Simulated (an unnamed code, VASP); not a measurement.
## As: VASP beside the unnamed code

Aim: how closely do two programs agree when they are given the same cell, functional and k mesh? The cell is taken from a series of runs on this material, whose earlier steps may have relaxed, scaled, displaced or heated it; both programs get it as it stands.

Main program and level: unnamed code; plane waves, with VASP 6.6.1 beside it; PBEsol.

## Step 1: Starting point

The structure is trigonal, space group R-3m (No. 166). The conventional cell has a = 3.802 Å, b = 3.802 Å, c = 9.314 Å, α = 90.00°, β = 90.00°, γ = 120.00°. Nearest to As lie 6 As at 2.60 to 2.78 Å.

## Step 2: unnamed code: single point, PBEsol, pair 1

The unnamed code runs on its default PAW (the set named soft_2) files.

A single point takes one fixed geometry, so differences don't come from the geometry; what else differs is listed under the comparison.

The input, input.yaml:

```yaml
crystal:
  lattice:
    - [2.6885784294, 2.6885784294, 0.0]
    - [2.6885784294, 0.0, 2.6885784294]
    - [2.6885784294, 0.0, -2.6885784294]
  atoms:
    - { symbol: As, position: [0.4828206531, 0.2585896735, 0.7414103265] }
    - { symbol: As, position: [0.5171793469, 0.7414103265, 0.2585896735] }
kpoints:
  mp_grid: { grid: [14, 14, 14] }
hamiltonian:
  xc: pbesol
scf:
  occupations: { method: methfessel_paxton, width: 0.15 }
output:
  forces: true
  stress: true
  eigenvalues: true
```

Started as:

```
$ dft run input.yaml --threads 4 --pin off --max-ram 7168MiB --backend cpu --events-out ev --progress --plain --runs-dir out
```

Numbers of over 12 decimals in the logs are rounded to 6 here.

Output:

```text
Engine: dft, aarch64-unknown-linux-gnu
Pseudopotentials: kind: paw
Pseudopotential: As, paw, valence charge 15, recommended cutoff 420 eV (normal), As.paw
Functional definition: PBEsol
  exchange = pbesol_x
  correlation = pbesol_c
Crystal: 2 atoms, lattice volume = 38.869 Å³
Basis set: ecut = 420 eV, 749 PW (Γ), exchange–correlation on 54×54×54 points (8 copies of the dense FFT grid, shifted against one another)
Bands: 19, of which v1, the nominal top of the filled ones, is band 15 counted from 1 (14 counted from 0)
Symmetry: 12 space group operations
Space group: R-3m (ITA 166), of the structure as read, at distance tolerance 3.4e-5 Å
k-points: 288 of 2744
Non-local potential: As, projectors of the file, l = 0: 2, l = 1: 2, l = 2: 3, l = 3: 1
PAW form: soft (Blöchl's): semilocal exchange-correlation on the pseudo side does not see the compensation charge
PAW frozen core: As, regenerated for the run's functional, and the local potential with it (the file was generated under x = pbe(κ = 0.804, μ = 0.219515), c = pbe(β = 0.066725))
PAW one-centre angular grid: As, 590 points (default); XC on 64 Gauss nodes
Initial density: superposition of atomic densities (neutral atoms: chi_scale 0, normalization atom), corrected by the library's trained network
Initial wavefunctions: pseudopotential atomic-orbital guess
Functional: x = pbesol(κ = 0.804, μ = 0.123457), c = pbesol(β = 0.046)
SCF iter   1: F=—  HF=-9625.948150 eV  |F-HF|=—  |Δ(HF+E_count)|=         —  Δρ=2.28e-3  dr2=1.08e-3  ethr=1.77e-3  ⟨swp⟩=5.0  Hψ=23382  notcnv=0
preconditioner: auto → Kerker (q_TF=auto, 2.613 Å⁻¹)  [metal: Δε(μ)=0.051 eV  Ē_g=10.538 eV  σ=0.150 eV  W_gap=0.28  n_scr=14 (ndim 8)  ℏωp=18.8 eV  f_vac=0.001  D(μ)=0.34/eV (n_scr^D=0)]
SCF iter   2: F=—  HF=-9625.947453 eV  |F-HF|=—  |Δ(HF+E_count)|=   6.97e-4  S|Δr|=    0.00e0  Δρ=1.28e-3  dr2=3.41e-4  ethr=3.61e-6  ⟨swp⟩=2.0  Hψ=11564  notcnv=0
SCF iter   3: F=—  HF=-9625.947487 eV  |F-HF|=—  |Δ(HF+E_count)|=   3.38e-5  S|Δr|=    0.00e0  Δρ=5.31e-4  dr2=5.93e-5  ethr=1.14e-6  ⟨swp⟩=1.0  Hψ=5528  notcnv=0
SCF iter   4: F=—  HF=-9625.947508 eV  |F-HF|=—  |Δ(HF+E_count)|=   2.16e-5  S|Δr|=    0.00e0  Δρ=8.51e-5  dr2=2.95e-6  ethr=1.98e-7  ⟨swp⟩=3.0  Hψ=9834  notcnv=0
SCF iter   5: F=—  HF=-9625.947509 eV  |F-HF|=—  |Δ(HF+E_count)|=   8.89e-7  S|Δr|=    0.00e0  Δρ=1.56e-5  dr2=1.28e-7  ethr=9.84e-9  ⟨swp⟩=2.0  Hψ=6710  notcnv=0
SCF iter   6: F=-9625.947509 eV  HF=-9625.947509 eV  |F-HF|=9.00e-10  |Δ(HF+E_count)|=   4.73e-8  S|Δr|=    0.00e0  Δρ=4.85e-6  dr2=9.21e-9  ethr=3.33e-10  ⟨swp⟩=5.0  Hψ=22161  notcnv=0
SCF 1 converged in 6 iterations: F = -9625.947509 eV  dr2 = 9.21e-9
  greatest PAW one-centre occupation: 0.999 electrons in one spin orbital (limit 2), on the As atom at site 1 (counted from 0), in its partial waves of l = 2
SCF converged after 6 iterations
Stability not checked: this state was not tested for a lower state beside it, because cold or Methfessel-Paxton smearing, or corrected tetrahedra, fill the levels in a way that the test cannot read (fill_not_monotonic; see scf.lower_state_search)
Free energy (F): -9625.947509 eV
Harris-Foulkes:  -9625.947509 eV  (|F-HF|=9.00e-10)
Internal energy: -9625.948252 eV  (E = F + TS)
E sigma→0 (E₀):  -9625.947695 eV
Entropy (-TS):   0.000742 eV (0.371 meV/atom)
Fermi energy:    11.960631 eV
--- Per-component energies (eV) ---
  E_band       = -425.615183
  E_kinetic    = 206.385685
  E_local      = -3079.899208  (includes V_loc(G=0)·N_el)
  E_nonlocal   = -1336.564669
  E_hartree    = 1740.220050
  E_xc         = -158.185697
  E_vxc        = -159.478031  (∫ρ·V_xc dr)
  E_paw        = -3585.136098  (= ΣΔE_a)
  E_vpaw       = 463.496718  (= ΣTr[D̂ρ^β])
  E_aug_tail   = 0.000015  (compensation charges beyond the density's cutoff)
  E_ewald      = -3414.701187
  E_core_change = 1.932857  (= ΣΔE_core)
  E_smearing   = 0.000742  (= −TS)
  E_closure    = 0.000000  (closes the sum)
  Σ components = -9625.947509   (vs F -9625.947509, Δ=0.00e0)
--- Forces (eV/Å), atoms counted from 1 ---
  atom   1  As    -0.31566651    -0.31566651     0.31566651
  atom   2  As     0.31566651     0.31566651    -0.31566651
  max |Σ_I F_I| component: 5.55e-17 eV/Å
--- Stress (GPa, compression-positive) ---
        1.456448       0.657200      -0.657200
        0.657200       1.456448      -0.657200
       -0.657200      -0.657200       1.456448
  P = ⅓ Tr σ = 1.4564 GPa (14.564 kbar)
--- Band table (eV; the first three rows and the last of 288) ---
  k-point 0: bands = [... 11 lower, 7.0753, 9.9567, 9.9567, 10.1055, 15.6328, 15.9632, 15.9632, 17.8811]
  k-point 1: bands = [... 11 lower, 6.6545, 9.9567, 10.0769, 10.2417, 15.4098, 15.6538, 15.7500, 17.7831]
  k-point 2: bands = [... 11 lower, 5.7045, 9.9643, 10.0990, 10.6961, 14.8029, 14.9213, 15.2147, 17.7520]
  k-point 287: bands = [... 11 lower, 0.7863, 10.6975, 10.6975, 11.5706, 11.5706, 11.7498, 12.7877, 22.1183]
```

Elapsed: 2.6 s, on 4 threads of Arm Neoverse V1, shared host; peak memory 0.44 GiB.

The run ends at a pressure of 1.46 GPa, with forces up to 0.55 eV/Å.

## Step 3: VASP: single point, PBEsol, pair 1

The same cell, functional, mesh and smearing now go to VASP, with its own data sets.

Lines of VASP's logs that name or quote its potential files are left out.

The input, INCAR:

```
SYSTEM = As
PREC = Accurate
ENCUT = 500
EDIFF = 1E-06
NELM = 120
ISMEAR = 1
SIGMA = 0.15
LREAL = .FALSE.
ALGO = Normal
GGA = PS
NBANDS = 11
LORBIT = 11
LWAVE = .FALSE.
LCHARG = .FALSE.
ISIF = 2
LASPH = .TRUE.
GGA_COMPAT = .FALSE.
KPAR = 2
```

The input, POSCAR:

```
As
1.0
    2.6885784294      2.6885784294      0.0000000000
    2.6885784294      0.0000000000      2.6885784294
    2.6885784294      0.0000000000     -2.6885784294
As
2
Direct
    0.4828206532      0.2585896735      0.7414103265
    0.5171793470      0.7414103265      0.2585896735
```

The input, KPOINTS:

```
Automatic mesh
0
Gamma
14 14 14
0 0 0
```

Potentials, in the order of the species: As (PBE family, release 64).

Started as:

```
$ mpirun -np 2 vasp_std
```

Output:

```text
[banner, memory and clock lines left out]
running    2 mpi-ranks, on    1 nodes
 distrk:  each k-point on    1 cores,    2 groups
 distr:  one band on    1 cores,    1 groups

 POSCAR found type information on POSCAR As
 POSCAR found :  1 types and       2 ions
|                                                                             |
|               ----> ADVICE to this user running VASP <----                  |
|                                                                             |
|     You enforced a specific xc type in the INCAR file but a different       |
|     [... a line on the potential file left out ...]
|     I HOPE YOU KNOW WHAT YOU ARE DOING!                                     |
|                                                                             |

 LDA part: xc-table for (Slater+PW92), standard interpolation
 POSCAR, INCAR and KPOINTS ok, starting setup
 FFT: planning ... GRIDC
 FFT: planning ... GRID_SOFT
 FFT: planning ... GRID
 WAVECAR not read
 entering main loop
       N       E                     dE             d eps       ncg     rms          rms(c)
DAV:   1     0.266270041501E+02    0.26627E+02   -0.42259E+03  6344   0.742E+02
DAV:   2    -0.875176077553E+01   -0.35379E+02   -0.33853E+02  8821   0.114E+02
DAV:   3    -0.101276410973E+02   -0.13759E+01   -0.13656E+01  7676   0.236E+01
DAV:   4    -0.101352633603E+02   -0.76223E-02   -0.70266E-02  7142   0.177E+00
DAV:   5    -0.101352802302E+02   -0.16870E-04   -0.16869E-04  7531   0.886E-02    0.330E+00
DAV:   6    -0.101266990993E+02    0.85811E-02   -0.11702E-03  7173   0.257E-01    0.196E+00
DAV:   7    -0.101214898447E+02    0.52093E-02   -0.32710E-03  7146   0.415E-01    0.761E-02
DAV:   8    -0.101215301350E+02   -0.40290E-04   -0.42462E-05  7238   0.489E-02    0.131E-02
DAV:   9    -0.101215331576E+02   -0.30225E-05   -0.24261E-06  7285   0.120E-02    0.207E-03
DAV:  10    -0.101215333093E+02   -0.15171E-06   -0.30382E-07  4026   0.327E-03
   1 F= -.10121533E+02 E0= -.10121779E+02  d E =0.737520E-03
```

From OUTCAR (step 3):

```text
ion  position               nearest neighbor table
   1  0.483  0.259  0.741-   2 2.60   2 2.60   2 2.60   2 2.78   2 2.78   2 2.78
   2  0.517  0.741  0.259-   1 2.60   1 2.60   1 2.60   1 2.78   1 2.78   1 2.78

  LATTYP: Found a face centered cubic cell.
 ALAT       =     5.3771568588

 Subroutine GETGRP returns: Found 12 space group operations
 (whereof 12 operations were pure point group operations)

The static configuration has the point symmetry D_3d.

 Found    288 irreducible k-points:

   k-points           NKPTS =    288   k-points in BZ     NKDIM =    288   number of bands    NBANDS=     11

   dimension x,y,z NGX =    28 NGY =   28 NGZ =   28
   dimension x,y,z NGXF=    56 NGYF=   56 NGZF=   56

   ENCUT  =  500.0 eV  36.75 Ry    6.06 a.u.   6.93  6.93  6.93*2*pi/ulx,y,z

   NELECT =      10.0000    total number of electrons

 k-points in reciprocal lattice and weights: Automatic mesh
   0.00000000  0.00000000  0.00000000       0.000
   0.07142857  0.00000000  0.00000000       0.002
   0.14285714  0.00000000  0.00000000       0.002
   0.21428571  0.00000000  0.00000000       0.002
   0.28571429  0.00000000  0.00000000       0.002
   0.35714286  0.00000000  0.00000000       0.002
   0.42857143  0.00000000  0.00000000       0.002
   0.50000000  0.00000000  0.00000000       0.001
   0.00000000  0.07142857  0.00000000       0.002
[...]
0.50000000 -0.21428571  0.28571429       0.002
  -0.21428571 -0.42857143  0.50000000       0.002

 average (electrostatic) potential at core
       1 -48.8214       2 -48.8214

 E-fermi :   6.1123

 k-point     1 :       0.0000    0.0000    0.0000
  band No.  band energies     occupation
      1      -9.1713      2.00000
      2       1.2504      2.00000
      3       4.1039      2.00000
      4       4.1039      2.00000
      5       4.2537      2.00000
      6       9.7775      0.00000
      7      10.1140      0.00000
      8      10.1140      0.00000
      9      11.9937      0.00000
     10      11.9937      0.00000
    ...

 k-point     2 :       0.0714    0.0000    0.0000
  band No.  band energies     occupation
      1      -9.0760      2.00000
      2       0.7512      2.00000
      3       3.9120      2.00000
      4       3.9965      2.00000
      5       4.8513      2.00000
      6       8.9252     -0.00000
      7       9.9381      0.00000
      8      10.2272      0.00000
      9      11.6959      0.00000
     10      12.3503      0.00000
    ...

 k-point     3 :       0.1429    0.0000    0.0000
  band No.  band energies     occupation
      1      -8.7922      2.00000
      2      -0.1354      2.00000
      3       3.4413      2.00000
      4       3.5049      2.00000
      5       6.1724      0.37800
      6       7.0009     -0.00000
      7       9.9067      0.00000
      8      10.5231      0.00000
      9      11.2233      0.00000
    ...

  Total        0.4435426      0.4435426      0.4435426      0.1558263     -0.1558263     -0.1558263
  in kB       18.2830151     18.2830151     18.2830151      6.4232258     -6.4232258     -6.4232258
  external PRESSURE =      18.2830151 kB  Pullay stress =       0.0000000 kB

  energy-cutoff  :      500.00
  volume of cell :       38.87
      direct lattice vectors                 reciprocal lattice vectors
     2.688578429  2.688578429  0.000000000     0.000000000  0.371943771  0.000000000
     2.688578429  0.000000000  2.688578429     0.185971886 -0.185971886  0.185971886
     2.688578429  0.000000000 -2.688578429     0.185971886 -0.185971886 -0.185971886

 POSITION                                       TOTAL-FORCE (eV/Angst)
 -----------------------------------------------------------------------------------
      3.98668      1.29810     -1.29810        -0.299149     -0.299149      0.299149
      4.07906      1.39048      1.29810         0.299149      0.299149     -0.299149
 -----------------------------------------------------------------------------------
    total drift:                               -0.000000     -0.000000      0.000000

  FREE ENERGIE OF THE ION-ELECTRON SYSTEM (eV)
  ---------------------------------------------------
  free  energy   TOTEN  =       -10.1215333093 eV

  energy  without entropy=      -10.1222708290  energy(sigma->0) =      -10.12177915

 total charge
# of ion       s       p       d       tot
------------------------------------------
    1        1.300   1.343   0.058   2.701
    2        1.300   1.343   0.058   2.701
--------------------------------------------------
tot          2.600   2.686   0.116   5.402

[... 3 further parts left out ...]
```

The run ends at a pressure of 1.83 GPa, with forces up to 0.52 eV/Å.

## Step 4: Side by side

Known differences besides the potentials themselves: the data sets hold 30 valence electrons in the unnamed code (on its default PAW (the set named soft_2) files) and 10 in VASP; the cutoff is 420 eV in the unnamed code and 500 eV in VASP; the unnamed code makes its cores anew for this functional, VASP keeps those of its PBE data sets. Total energies have different zeros and are not compared.

The two programs side by side:

```csv
quantity,unnamed code,VASP,difference
pressure (GPa),1.46,1.83,-0.37
```

Forces (eV/Å; atoms numbered as in POSCAR):

```
atom        unnamed x, y, z           VASP x, y, z
 As1  -0.316, -0.316, 0.316  -0.299, -0.299, 0.299
 As2   0.316, 0.316, -0.316   0.299, 0.299, -0.299
```

The forces differ by 17 meV/Å r.m.s., which is 5.5 % of the r.m.s. force of 0.299 eV/Å (both taken over all components).

## Step 5: Further runs

Further runs change the set-up of one program: the unnamed code's method, potentials or start, or VASP's data sets, cutoff or form of LDA. The table gives the unnamed code less VASP for each quantity, since a change that brings one quantity closer may part another.

```csv
run,r.m.s. force difference (meV/Å),pressure (GPa)
as above,17,-0.37
VASP with the data sets As_d and a cutoff of 600 eV,1.1,-0.069
```

## Step 6: VASP: single point, PBEsol, pair 2

A single point takes one fixed geometry, so differences don't come from the geometry; what else differs is listed under the comparison.

INCAR is that of step 3.

The input, POSCAR:

```
As
1.0
    2.6885784294      2.6885784294      0.0000000000
    2.6885784294      0.0000000000      2.6885784294
    2.6885784294      0.0000000000     -2.6885784294
As
2
Direct
    0.4527567960      0.2736216020      0.7263783980
    0.5472432040      0.7263783980      0.2736216020
```

KPOINTS is that of step 3.

Started as:

```
$ mpirun -np 2 vasp_std
```

Output:

```text
[banner, memory and clock lines left out]
running    2 mpi-ranks, on    1 nodes
[...]
[... a notice as in an earlier step ...]

 LDA part: xc-table for (Slater+PW92), standard interpolation
 POSCAR, INCAR and KPOINTS ok, starting setup
[...]
entering main loop
       N       E                     dE             d eps       ncg     rms          rms(c)
DAV:   1     0.272523933701E+02    0.27252E+02   -0.42347E+03  6344   0.743E+02
DAV:   2    -0.868674296931E+01   -0.35939E+02   -0.34411E+02  8751   0.116E+02
DAV:   3    -0.101040330090E+02   -0.14173E+01   -0.14088E+01  7732   0.239E+01
DAV:   4    -0.101108996118E+02   -0.68666E-02   -0.68398E-02  7187   0.180E+00
[...]
DAV:   8    -0.100691602891E+02    0.62025E-04   -0.10821E-03  7026   0.213E-01    0.325E-02
DAV:   9    -0.100691715103E+02   -0.11221E-04   -0.44680E-05  7419   0.431E-02    0.177E-02
DAV:  10    -0.100691710116E+02    0.49866E-06   -0.14195E-06  5576   0.762E-03
   1 F= -.10069171E+02 E0= -.10069158E+02  d E =-.389969E-04
```

OUTCAR, selected parts (step 6):

```text
  Total        1.7956294      1.7956294      1.7956294      0.3407014     -0.3407014     -0.3407014
  in kB       74.0166047     74.0166047     74.0166047     14.0438543    -14.0438543    -14.0438543
  external PRESSURE =      74.0166047 kB  Pullay stress =       0.0000000 kB

 POSITION                                       TOTAL-FORCE (eV/Angst)
 -----------------------------------------------------------------------------------
      3.90585      1.21727     -1.21727         0.669938      0.669938     -0.669938
      4.15988      1.47131      1.21727        -0.669938     -0.669938      0.669938
 -----------------------------------------------------------------------------------
    total drift:                               -0.000000     -0.000000     -0.000000

  FREE ENERGIE OF THE ION-ELECTRON SYSTEM (eV)
  ---------------------------------------------------
  free  energy   TOTEN  =       -10.0691710116 eV

  energy  without entropy=      -10.0691320147  energy(sigma->0) =      -10.06915801

[... 2 parts as in an earlier step ...]

[... 1 further part left out ...]
[key lines of the parts left out:]
E-fermi :   6.1944
```

The run ends at a pressure of 7.40 GPa, with forces up to 1.2 eV/Å.

## Step 7: unnamed code: single point, PBEsol, pair 2

The same cell, functional, mesh and smearing now go to the unnamed code, which takes its cutoff from its data sets.

The cell is taken from a series of runs on this material, whose earlier steps may have relaxed, scaled, displaced or heated it; both programs get it as it stands.

input.yaml, the sections that differ from step 2:

```yaml
crystal:
  lattice:
    - [2.6885784294, 2.6885784294, 0.0]
    - [2.6885784294, 0.0, 2.6885784294]
    - [2.6885784294, 0.0, -2.6885784294]
  atoms:
    - { symbol: As, position: [0.452756796, 0.273621602, 0.726378398] }
    - { symbol: As, position: [0.547243204, 0.726378398, 0.273621602] }
# kpoints, hamiltonian, scf, output: as in step 2
```

Started as:

```
$ dft run input.yaml --threads 4 --pin off --max-ram 7168MiB --backend cpu --events-out ev --progress --plain --runs-dir out
```

Output:

```text
[...]
Crystal: 2 atoms, lattice volume = 38.869 Å³
Basis set: ecut = 420 eV, 749 PW (Γ), exchange–correlation on 54×54×54 points (8 copies of the dense FFT grid, shifted against one another)
Bands: 19, of which v1, the nominal top of the filled ones, is band 15 counted from 1 (14 counted from 0)
Symmetry: 12 space group operations
[...]
k-points: 288 of 2744
[...]
--- Band table (eV; the first three rows and the last of 288) ---
  k-point 0: bands = [... 11 lower, 7.2955, 9.5838, 9.5838, 10.6766, 14.2049, 15.4668, 15.4668, 18.4963]
  k-point 1: bands = [... 11 lower, 6.7941, 9.5573, 9.8614, 10.6868, 14.2198, 15.3788, 15.4027, 18.1804]
  k-point 2: bands = [... 11 lower, 5.7459, 9.4886, 10.1894, 10.7966, 14.1578, 15.1303, 15.1593, 17.7142]
  k-point 287: bands = [... 11 lower, 1.9895, 9.8226, 9.8226, 10.7582, 12.1874, 12.1874, 13.6942, 21.1621]
[key lines of the parts left out:]
SCF converged after 6 iterations
Free energy (F): -9625.908746 eV
Fermi energy:    12.038670 eV
P = ⅓ Tr σ = 6.8087 GPa (68.087 kbar)
```

Wall time 2.7 s (4 threads of Arm Neoverse V1, shared host); peak memory 0.44 GiB.

The run ends at a pressure of 6.81 GPa, with forces up to 1.1 eV/Å.

## Step 8: Side by side

What differs besides the data sets and the points named for the pairs above, as far as they apply: the data sets hold 30 valence electrons in the unnamed code (on its default PAW (the set named soft_2) files) and 10 in VASP. Total energies have different zeros and are not compared.

Compared:

```
      quantity  unnamed  VASP  difference
pressure (GPa)    6.81  7.40       -0.59
```

Forces (eV/Å; atoms numbered as in POSCAR):

```
atom        unnamed x, y, z           VASP x, y, z
 As1   0.632, 0.632, -0.632   0.670, 0.670, -0.670
 As2  -0.632, -0.632, 0.632  -0.670, -0.670, 0.670
```

The forces differ by 38 meV/Å r.m.s., which is 5.7 % of the r.m.s. force of 0.670 eV/Å (both taken over all components).

(Part 1 of 2 ends here.)

[Lines on the potential files, build, host, timing and source positions are cut from VASP's logs without a mark.]

[Logs are printed without paths, hosts, clocks, repeated set-up lines and the standing remarks that a program may print on its own settings, such as how far it seeks lower states.]

[Hosts, paths, dates, database ids (printed as entryN), source tags and the programs' standing remarks are cut or masked in the printed files.]

[VASP runs that did not converge can be left out without a line of their own.]
